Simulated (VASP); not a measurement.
# Sc3SnC (Pm-3m) in VASP: further runs

The runs below take Sc3SnC through single point, relaxation of cell and atoms, with PBEsol.

Everything below comes from runs of VASP 6.6.1. Logs are shortened: lines on timing, memory, paths and dates and some standing lists are left out, and cuts for length are marked.

## (1) The cell of the first run

The structure is cubic, space group Pm-3m (No. 221). Conventional cell: a = 4.481 Å, b = 4.481 Å, c = 4.481 Å, α = 90.00°, β = 90.00°, γ = 90.00°. Sc (site symmetry 4/mmm) has 2 C at 2.24 Å within 3.0 Å. Within 4.2 Å of Sn (site symmetry m-3m) lie 12 Sc at 3.17 Å and 8 C at 3.88 Å. Within 3.0 Å of C (site symmetry m-3m) lie 6 Sc at 2.24 Å.

## (2) Single point, PBEsol

INCAR reads:

```
PREC = Accurate ; ENCUT = 520
EDIFF = 1E-6 ; ISMEAR = 1
SIGMA = 0.1 ; LREAL = False
LASPH = True ; NELM = 100
ALGO = Normal ; ISIF = 2
LWAVE = False ; LCHARG = True
GGA = PS ; LELF = True
LVHAR = True ; NBANDS = 34
```

KPOINTS reads:

```
Automatic mesh
0
Gamma
  5 5 5
```

POSCAR reads:

```
Sc3SnC
1.0
    4.4808166505      0.0000000000      0.0000000000
    0.0000000000      4.4808166505      0.0000000000
    0.0000000000      0.0000000000      4.4808166505
Sc Sn C
3 1 1
Direct
    0.0000000000      0.5000000000      0.5000000000
    0.5000000000      0.5000000000      0.0000000000
    0.5000000000      0.0000000000      0.5000000000
    0.0000000000      0.0000000000      0.0000000000
    0.5000000000      0.5000000000      0.5000000000
```

Potentials or basis: VASP PAW PBE potentials, release 64 (Sc_sv, Sn_d, C).

Launch:

```console
$ cat potpaw_PBE.64/Sc_sv/POTCAR potpaw_PBE.64/Sn_d/POTCAR potpaw_PBE.64/C/POTCAR > POTCAR
$ mpirun -np 1 vasp_std > vasp.out
```

OUTCAR:

```text
PREC = Accurate
   ENCUT = 520
   EDIFF = 1E-6
   ISMEAR = 1
   LREAL = False
   LASPH = True
   NELM = 100
   ISIF = 2
   GGA = PS

 ion  position               nearest neighbor table
   1  0.000  0.500  0.500-   5 2.24   5 2.24   4 3.17   2 3.17   2 3.17   4 3.17   3 3.17   4 3.17
                             4 3.17   2 3.17   3 3.17   3 3.17   2 3.17   3 3.17
   2  0.500  0.500  0.000-   5 2.24   5 2.24   4 3.17   1 3.17   1 3.17   3 3.17   3 3.17   3 3.17
                             4 3.17   3 3.17   1 3.17   4 3.17   1 3.17   4 3.17
   3  0.500  0.000  0.500-   5 2.24   5 2.24   4 3.17   1 3.17   2 3.17   4 3.17   1 3.17   2 3.17
                             2 3.17   2 3.17   1 3.17   4 3.17   4 3.17   1 3.17
   4  0.000  0.000  0.000-   1 3.17   2 3.17   3 3.17   1 3.17   3 3.17   1 3.17   2 3.17   1 3.17
                             2 3.17   3 3.17   3 3.17   2 3.17
   5  0.500  0.500  0.500-   1 2.24   2 2.24   3 2.24   2 2.24   3 2.24   1 2.24

  LATTYP: Found a simple cubic cell.
 ALAT       =     4.4808166505

  Lattice vectors:

 A1 = (   4.4808166505,   0.0000000000,   0.0000000000)
 A2 = (   0.0000000000,   4.4808166505,   0.0000000000)
 A3 = (   0.0000000000,   0.0000000000,   4.4808166505)

Analysis of symmetry for initial positions (statically):
=====================================================================
 Subroutine PRICEL returns:
 Original cell was already a primitive cell.

 Routine SETGRP: Setting up the symmetry group for a
 simple cubic supercell.

 Subroutine GETGRP returns: Found 48 space group operations
 (whereof 48 operations were pure point group operations)
 out of a pool of 48 trial point group operations.

The static configuration has the point symmetry O_h .

Analysis of symmetry for dynamics (positions and initial velocities):
=====================================================================
 Subroutine PRICEL returns:
 Original cell was already a primitive cell.

 Routine SETGRP: Setting up the symmetry group for a
 simple cubic supercell.

 Subroutine GETGRP returns: Found 48 space group operations
 (whereof 48 operations were pure point group operations)
 out of a pool of 48 trial point group operations.

The dynamic configuration has the point symmetry O_h .

 Subroutine INISYM returns: Found 48 space group operations
 (whereof 48 operations are pure point group operations),
 and found     1 'primitive' translations

----------------------------------------------------------------------------------------

                                     Primitive cell

  volume of cell :      89.9646

  direct lattice vectors                    reciprocal lattice vectors
     4.480816651  0.000000000  0.000000000     0.223173604  0.000000000  0.000000000
     0.000000000  4.480816651  0.000000000     0.000000000  0.223173604  0.000000000
     0.000000000  0.000000000  4.480816651     0.000000000  0.000000000  0.223173604

  length of vectors
     4.480816651  4.480816651  4.480816651     0.223173604  0.223173604  0.223173604

  position of ions in fractional coordinates (direct lattice)
     0.000000000  0.500000000  0.500000000
     0.500000000  0.500000000  0.000000000
     0.500000000  0.000000000  0.500000000
     0.000000000  0.000000000  0.000000000
     0.500000000  0.500000000  0.500000000

  ion indices of the primitive-cell ions
   primitive index   ion index
                 1           1
                 2           2
                 3           3
                 4           4
                 5           5

----------------------------------------------------------------------------------------

 KPOINTS: Automatic mesh

Automatic generation of k-mesh.
 Grid dimensions read from file:
 generate k-points for:    5    5    5

 Generating k-lattice:

  Cartesian coordinates                     Fractional coordinates (reciprocal lattice)
     0.044634721  0.000000000  0.000000000     0.200000000  0.000000000  0.000000000
     0.000000000  0.044634721  0.000000000     0.000000000  0.200000000  0.000000000
     0.000000000  0.000000000  0.044634721     0.000000000  0.000000000  0.200000000

  Length of vectors
     0.044634721  0.044634721  0.044634721

  Shift w.r.t. Gamma in fractional coordinates (k-lattice)
     0.000000000  0.000000000  0.000000000

 Subroutine IBZKPT returns following result:
 ===========================================

 Found     10 irreducible k-points:

 Following reciprocal coordinates:
            Coordinates               Weight
  0.000000  0.000000  0.000000      1.000000
  0.200000  0.000000  0.000000      6.000000
  0.400000  0.000000  0.000000      6.000000
  0.200000  0.200000  0.000000     12.000000
  0.400000  0.200000  0.000000     24.000000
  0.400000  0.400000  0.000000     12.000000
  0.200000  0.200000  0.200000      8.000000
  0.400000  0.200000  0.200000     24.000000
  0.400000  0.400000  0.200000     24.000000
  0.400000  0.400000  0.400000      8.000000
   k-points           NKPTS =     10   k-points in BZ     NKDIM =     10   number of bands    NBANDS=     34
   number of dos      NEDOS =    301   number of ions     NIONS =      5
   total plane-waves  NPLWV =  46656
   dimension x,y,z NGX =    36 NGY =   36 NGZ =   36
   dimension x,y,z NGXF=    72 NGYF=   72 NGZF=   72
   ions per type =               3   1   1
   NGX,Y,Z   is equivalent  to a cutoff of  13.36, 13.36, 13.36 a.u.
   NGXF,Y,Z  is equivalent  to a cutoff of  26.71, 26.71, 26.71 a.u.
 SYSTEM =  unknown system
   PREC   = accura    normal or accurate (medium, high low for compatibility)
   ISTART =      0    job   : 0-new  1-cont  2-samecut
   ICHARG =      2    charge: 1-file 2-atom 10-const
   ISPIN  =      1    spin polarized calculation?
   LNONCOLLINEAR =      F non collinear calculations
   LSORBIT =      F    spin-orbit coupling
   LASPH  =      T    aspherical Exc in radial PAW
   ENCUT  =  520.0 eV  38.22 Ry    6.18 a.u.   8.33  8.33  8.33*2*pi/ulx,y,z
   NELM   =    100;   NELMIN=  2; NELMDL= -5     # of ELM steps
   EDIFF  = 0.1E-05   stopping-criterion for ELM
   LREAL  =      F    real-space projection
   EDIFFG = 0.1E-04   stopping-criterion for IOM
   NSW    =      0    number of steps for IOM
   IBRION =     -1    ionic relax: 0-MD 1-quasi-New 2-CG
   NFREE  =      0    steps in history (QN), initial steepest desc. (CG)
   ISIF   =      2    stress and relaxation
   ISYM   =      2    0-nonsym 1-usesym 2-fastsym
   POTIM  = 0.5000    time-step for ionic-motion
   TEBEG  =    0.0;   TEEND  =   0.0 temperature during run
   PSTRESS=    0.0 pullay stress
   NELECT =      51.0000    total number of electrons
   NUPDOWN=      -1.0000    fix difference up-down
   EMIN   =  10.00;   EMAX   =-10.00  energy-range for DOS
   EFERMI =   0.00;   METHOD = LEGACY
   ISMEAR =     1;   SIGMA  =   0.10  broadening in eV -4-tet -1-fermi 0-gaus
   EFERMI_NEDOS =   21; number of points for ismear=-14 and -15
   IALGO  =     38    algorithm
   IMIX   =      4    mixing-type and parameters
     AMIX     =   0.40;   BMIX     =  1.00
     AMIX_MAG =   1.60;   BMIX_MAG =  1.00
  volume/ion in A,a.u.               =      17.99       121.42
  Fermi-wavevector in a.u.,A,eV,Ry     =   1.354901  2.560393 24.977004  1.835758
  Thomas-Fermi vector in A             =   2.482034
   LORBIT       =      0    0 simple, 1 ext, 2 COOP (PROOUT), +10 PAW based schemes
   GGA     = PS    functional components
   LHFCALC =     F    Hartree Fock is set to
   AEXX    =    0.0000 exact exchange contribution
   IVDW    =     0    specifies the selected vdW correction
   LEPSILON=     F    determine dielectric tensor
   LRPA    =     F    only Hartree local field effects (RPA)
 non-spin polarized calculation
 Methfessel and Paxton  Order N= 1 SIGMA  =   0.10
  energy-cutoff  :      520.00
  volume of cell :       89.96
 maximum number of plane-waves:      2469
 NGX is ok and might be reduce to    36
   NGX = 17   NGY = 17   NGZ = 17

 number of electron      51.0000000 magnetization

 Free energy of the ion-electron system (eV)
  ---------------------------------------------------
  ext. energy  EPLUGINS =         0.00000000
  ---------------------------------------------------
  free energy    TOTEN  =       -37.97768368 eV

  energy without entropy =      -37.98083610  energy(sigma->0) =      -37.97873449

 E-fermi :   6.5259     XC(G=0): -11.0667

 val. band max:        6.4771034838   @ k =   0.2000   0.2000   0.2000
 cond. band min:       6.6387047474   @ k =   0.4000   0.2000   0.0000
 fundamental gap:      0.1616012636
 Fermi energy:         6.5259197284

 k-point     1 :       0.0000    0.0000    0.0000
  band No.  band energies     occupation
      1     -42.6931      2.00000
      2     -42.5976      2.00000
      3     -42.5976      2.00000
      4     -21.6186      2.00000
      5     -21.6186      2.00000
      6     -21.6186      2.00000
[... 26 lines left out ...]
     33       8.7017      0.00000
     34       9.6138      0.00000

 k-point     2 :       0.2000    0.0000    0.0000
  band No.  band energies     occupation
      1     -42.6851      2.00000
      2     -42.6056      2.00000
      3     -42.5975      2.00000
      4     -21.5985      2.00000
      5     -21.5985      2.00000
      6     -21.5916      2.00000
[... 26 lines left out ...]
     33       9.2564      0.00000
     34       9.6290      0.00000

 k-point     3 :       0.4000    0.0000    0.0000
  band No.  band energies     occupation
      1     -42.6664      2.00000
      2     -42.6242      2.00000
      3     -42.5974      2.00000
      4     -21.5556      2.00000
      5     -21.5556      2.00000
      6     -21.5303      2.00000
[... 26 lines left out ...]
     33       9.3148      0.00000
     34       9.7740      0.00000
[... 186 lines left out ...]
 k-point     9 :       0.4000    0.4000    0.2000
  band No.  band energies     occupation
      1     -42.6419      2.00000
      2     -42.6260      2.00000
      3     -42.6192      2.00000
      4     -21.6337      2.00000
      5     -21.6074      2.00000
      6     -21.5633      2.00000
[... 26 lines left out ...]
     33       9.1662      0.00000
     34       9.6978      0.00000

 k-point    10 :       0.4000    0.4000    0.4000
  band No.  band energies     occupation
      1     -42.6350      2.00000
      2     -42.6258      2.00000
      3     -42.6258      2.00000
      4     -21.6881      2.00000
      5     -21.6193      2.00000
      6     -21.6187      2.00000
[... 26 lines left out ...]
     33       9.1193      0.00000
     34       9.5402      0.00000

------------------------ aborting loop because EDIFF is reached ----------------------------------------

  FORCE on cell =-STRESS in cart. coord.  units (eV):
  Direction    XX          YY          ZZ          XY          YZ          ZX
  --------------------------------------------------------------------------------------
  -------------------------------------------------------------------------------------
  Total        0.1311010      0.1311010      0.1311010      0.0000000      0.0000000     -0.0000000
  in kB        2.3347745      2.3347745      2.3347745      0.0000000      0.0000000     -0.0000000
  external PRESSURE =       2.3347745 kB  Pullay stress =       0.0000000 kB

 VOLUME and BASIS-vectors are now :
 -----------------------------------------------------------------------------
  energy-cutoff  :      520.00
  volume of cell :       89.96
      direct lattice vectors                 reciprocal lattice vectors
     4.480816651  0.000000000  0.000000000     0.223173604  0.000000000  0.000000000
     0.000000000  4.480816651  0.000000000     0.000000000  0.223173604  0.000000000
     0.000000000  0.000000000  4.480816651     0.000000000  0.000000000  0.223173604

 POSITION                                       TOTAL-FORCE (eV/Angst)
 -----------------------------------------------------------------------------------
      0.00000      2.24041      2.24041         0.000000      0.000000      0.000000
      2.24041      2.24041      0.00000         0.000000      0.000000      0.000000
      2.24041      0.00000      2.24041         0.000000      0.000000      0.000000
      0.00000      0.00000      0.00000         0.000000      0.000000      0.000000
      2.24041      2.24041      2.24041         0.000000      0.000000      0.000000
 -----------------------------------------------------------------------------------
    total drift:                                0.000000      0.000000      0.000000

  FREE ENERGIE OF THE ION-ELECTRON SYSTEM (eV)
  ---------------------------------------------------
  free  energy   TOTEN  =       -37.9776836849 eV

  energy  without entropy=      -37.9808361008  energy(sigma->0) =      -37.97873449
```

Wall time 32 s (1 thread of AMD EPYC 9R14 (Zen 4), shared host); peak memory 0.18 GiB.

Results:

```yaml
Free_energy: -37.9777 eV
Pressure: 0.2 GPa
Band_gap_on_the_k_mesh: zero (an odd number of electrons rules out a gap without spin polarisation)
```

Levels at points of the mesh, in eV from the Fermi level:
```csv
k point,band 24,band 25,band 26,band 27,band 28,band 29
"(0.00, 0.00, 0.00)",-1.19,-0.61,-0.61,-0.61,0.98,0.98
```

Caveat: the PAW data sets were made with another functional, which shifts forces and pressure a little; spin-orbit coupling is left out, which moves the levels of the heavy elements.

## (3) Single point, PBEsol

This run uses another cell than the first one, of 18.34 Å³/atom.

INCAR reads:

```
  PREC = Accurate
  ENCUT = 520
  EDIFF = 1E-6
  ISMEAR = 1
  SIGMA = 0.1
  LREAL = F
  LASPH = T
  NELM = 60
  ALGO = Normal
  ISIF = 2
  LWAVE = F
  LCHARG = T
  GGA = PS
  LELF = T
  LVHAR = T
  NBANDS = 34
```

KPOINTS is that of step 2.

POSCAR, as its differences from that of step 2:

```diff
@@ -2,5 +2,5 @@
 1.0
-    4.4808166505      0.0000000000      0.0000000000
-    0.0000000000      4.4808166505      0.0000000000
-    0.0000000000      0.0000000000      4.4808166505
+    4.5094494545      0.0000000000      0.0000000000
+    0.0000000000      4.5094494545      0.0000000000
+    0.0000000000      0.0000000000      4.5094494545
 Sc Sn C
```

Potentials or basis: VASP PAW PBE potentials, release 64 (Sc_sv, Sn_d, C).

Launch:

```console
$ cat potpaw_PBE.64/Sc_sv/POTCAR potpaw_PBE.64/Sn_d/POTCAR potpaw_PBE.64/C/POTCAR > POTCAR
$ mpirun -np 1 vasp_std > vasp.out
```

Wall time 32 s (1 thread of AMD EPYC 9R14 (Zen 4), shared host); peak memory 0.18 GiB.

It converged, with:

| Item | Value |
| --- | --- |
| Free energy | -37.9700 eV |
| Pressure | -1.8 GPa |
| Band gap on the k mesh | zero (an odd number of electrons rules out a gap without spin polarisation) |

Levels at points of the mesh, in eV from the Fermi level:
```tsv
k point	band 23	band 24	band 25	band 26	band 27	band 28	band 29	band 30
(0.00, 0.00, 0.00)	-1.18	-1.18	-0.59	-0.59	-0.59	0.94	0.94	0.94
```

Caveat: the PAW data sets were made with another functional, which shifts forces and pressure a little; spin-orbit coupling is left out, which moves the levels of the heavy elements.

## (4) Relaxation of cell and atoms, PBEsol, target pressure -2 GPa, at which the enthalpy is minimised

This run uses another cell than the first one, of 18.60 Å³/atom.

INCAR reads:

```
SYSTEM = Sc3SnC
ALGO = Normal
EDIFF = 1E-6
EDIFFG = -0.01
ENCUT = 600
GGA = PS
IBRION = 2
ISIF = 3
ISMEAR = 1
LASPH = .TRUE.
LCHARG = .FALSE.
LREAL = .FALSE.
LWAVE = .FALSE.
NELM = 60
NSW = 80
PREC = Accurate
PSTRESS = -20.0
SIGMA = 0.1
```

KPOINTS reads:

```
k-points
0
G
  5 5 5
  0 0 0
```

POSCAR, as its differences from that of step 3:

```diff
@@ -2,5 +2,5 @@
 1.0
-    4.5094494545      0.0000000000      0.0000000000
-    0.0000000000      4.5094494545      0.0000000000
-    0.0000000000      0.0000000000      4.5094494545
+    4.5302774300      0.0000000000      0.0000000000
+    0.0000000000      4.5302774300      0.0000000000
+    0.0000000000      0.0000000000      4.5302774300
 Sc Sn C
```

Launch:

```console
$ cat potpaw_PBE.64/Sc_sv/POTCAR potpaw_PBE.64/Sn_d/POTCAR potpaw_PBE.64/C/POTCAR > POTCAR
$ mpirun -np 1 vasp_std > vasp.out
```

Run time: 66 s. Hardware: 1 thread of AMD EPYC 9R14 (Zen 4), shared host; peak memory 0.2 GiB.

Results (log left out):

* Free energy: -37.9701 eV
* Relaxed volume: 18.38 Å³/atom
* Relaxed cell: a = 4.513 Å, b = 4.513 Å, c = 4.513 Å, α = 90.00°, β = 90.00°, γ = 90.00°
* Space group after relaxing (to 0.1 Å): Pm-3m (No. 221)
* Energy change on relaxing (the run minimises the enthalpy): -3.4 meV/atom
* Ionic steps: 3
* Pressure after relaxing: -2.0 GPa
* Band gap on the k mesh: zero (an odd number of electrons rules out a gap without spin polarisation)

Step by step:
```csv
step,energy change (eV),largest force (eV/Å),pressure (GPa),volume (Å³)
1,0.0000,0.0000,-3.12,92.98
2,-0.0239,0.0000,-1.23,91.23
3,-0.0170,0.0000,-1.99,91.92
```

Final structure:
```xyz
5
Lattice="4.5130 0.0000 0.0000 0.0000 4.5130 0.0000 0.0000 0.0000 4.5130" Properties=species:S:1:pos:R:3 pbc="T T T"
Sc    0.0000    2.2565    2.2565
Sc    2.2565    2.2565    0.0000
Sc    2.2565    0.0000    2.2565
Sn    0.0000    0.0000    0.0000
C     2.2565    2.2565    2.2565
```

Levels at points of the mesh, in eV from the Fermi level:
| k point | band 23 | band 24 | band 25 | band 26 | band 27 | band 28 | band 29 | band 30 |
| --- | --- | --- | --- | --- | --- | --- | --- | --- |
| (0.00, 0.00, 0.00) | -1.17 | -1.17 | -0.59 | -0.59 | -0.59 | 0.93 | 0.93 | 0.93 |

Caveat: the cell is relaxed towards a set pressure, so the run minimises the enthalpy, not the energy; the PAW data sets were made with another functional, which shifts forces and pressure a little; spin-orbit coupling is left out, which moves the levels of the heavy elements.

## (5) Overview

```tsv
task	cell	cutoff (eV)	gap on the mesh (eV)	pressure (GPa)
single point	a = 4.481 Å, 5 atoms	520	none	0.2
single point	a = 4.509 Å, 5 atoms	520	none	-1.8
relaxation of cell and atoms	relaxed to -2 GPa from a = 4.530 Å, 5 atoms	600	none	-2.0
```

Alike in all rows: level PBEsol; potentials or basis VASP PAW PBE potentials, release 64 (Sc_sv, Sn_d, C); no spin polarisation; k mesh 5 × 5 × 5; smearing methfessel-paxton 0.1 eV.

Caveats: the PAW data sets were made with another functional, which shifts forces and pressure a little; spin-orbit coupling is left out, which moves the levels of the heavy elements; the cell is relaxed towards a set pressure, so the run minimises the enthalpy, not the energy (at least some runs).

Absolute energies hang on the potentials; compare differences alone.
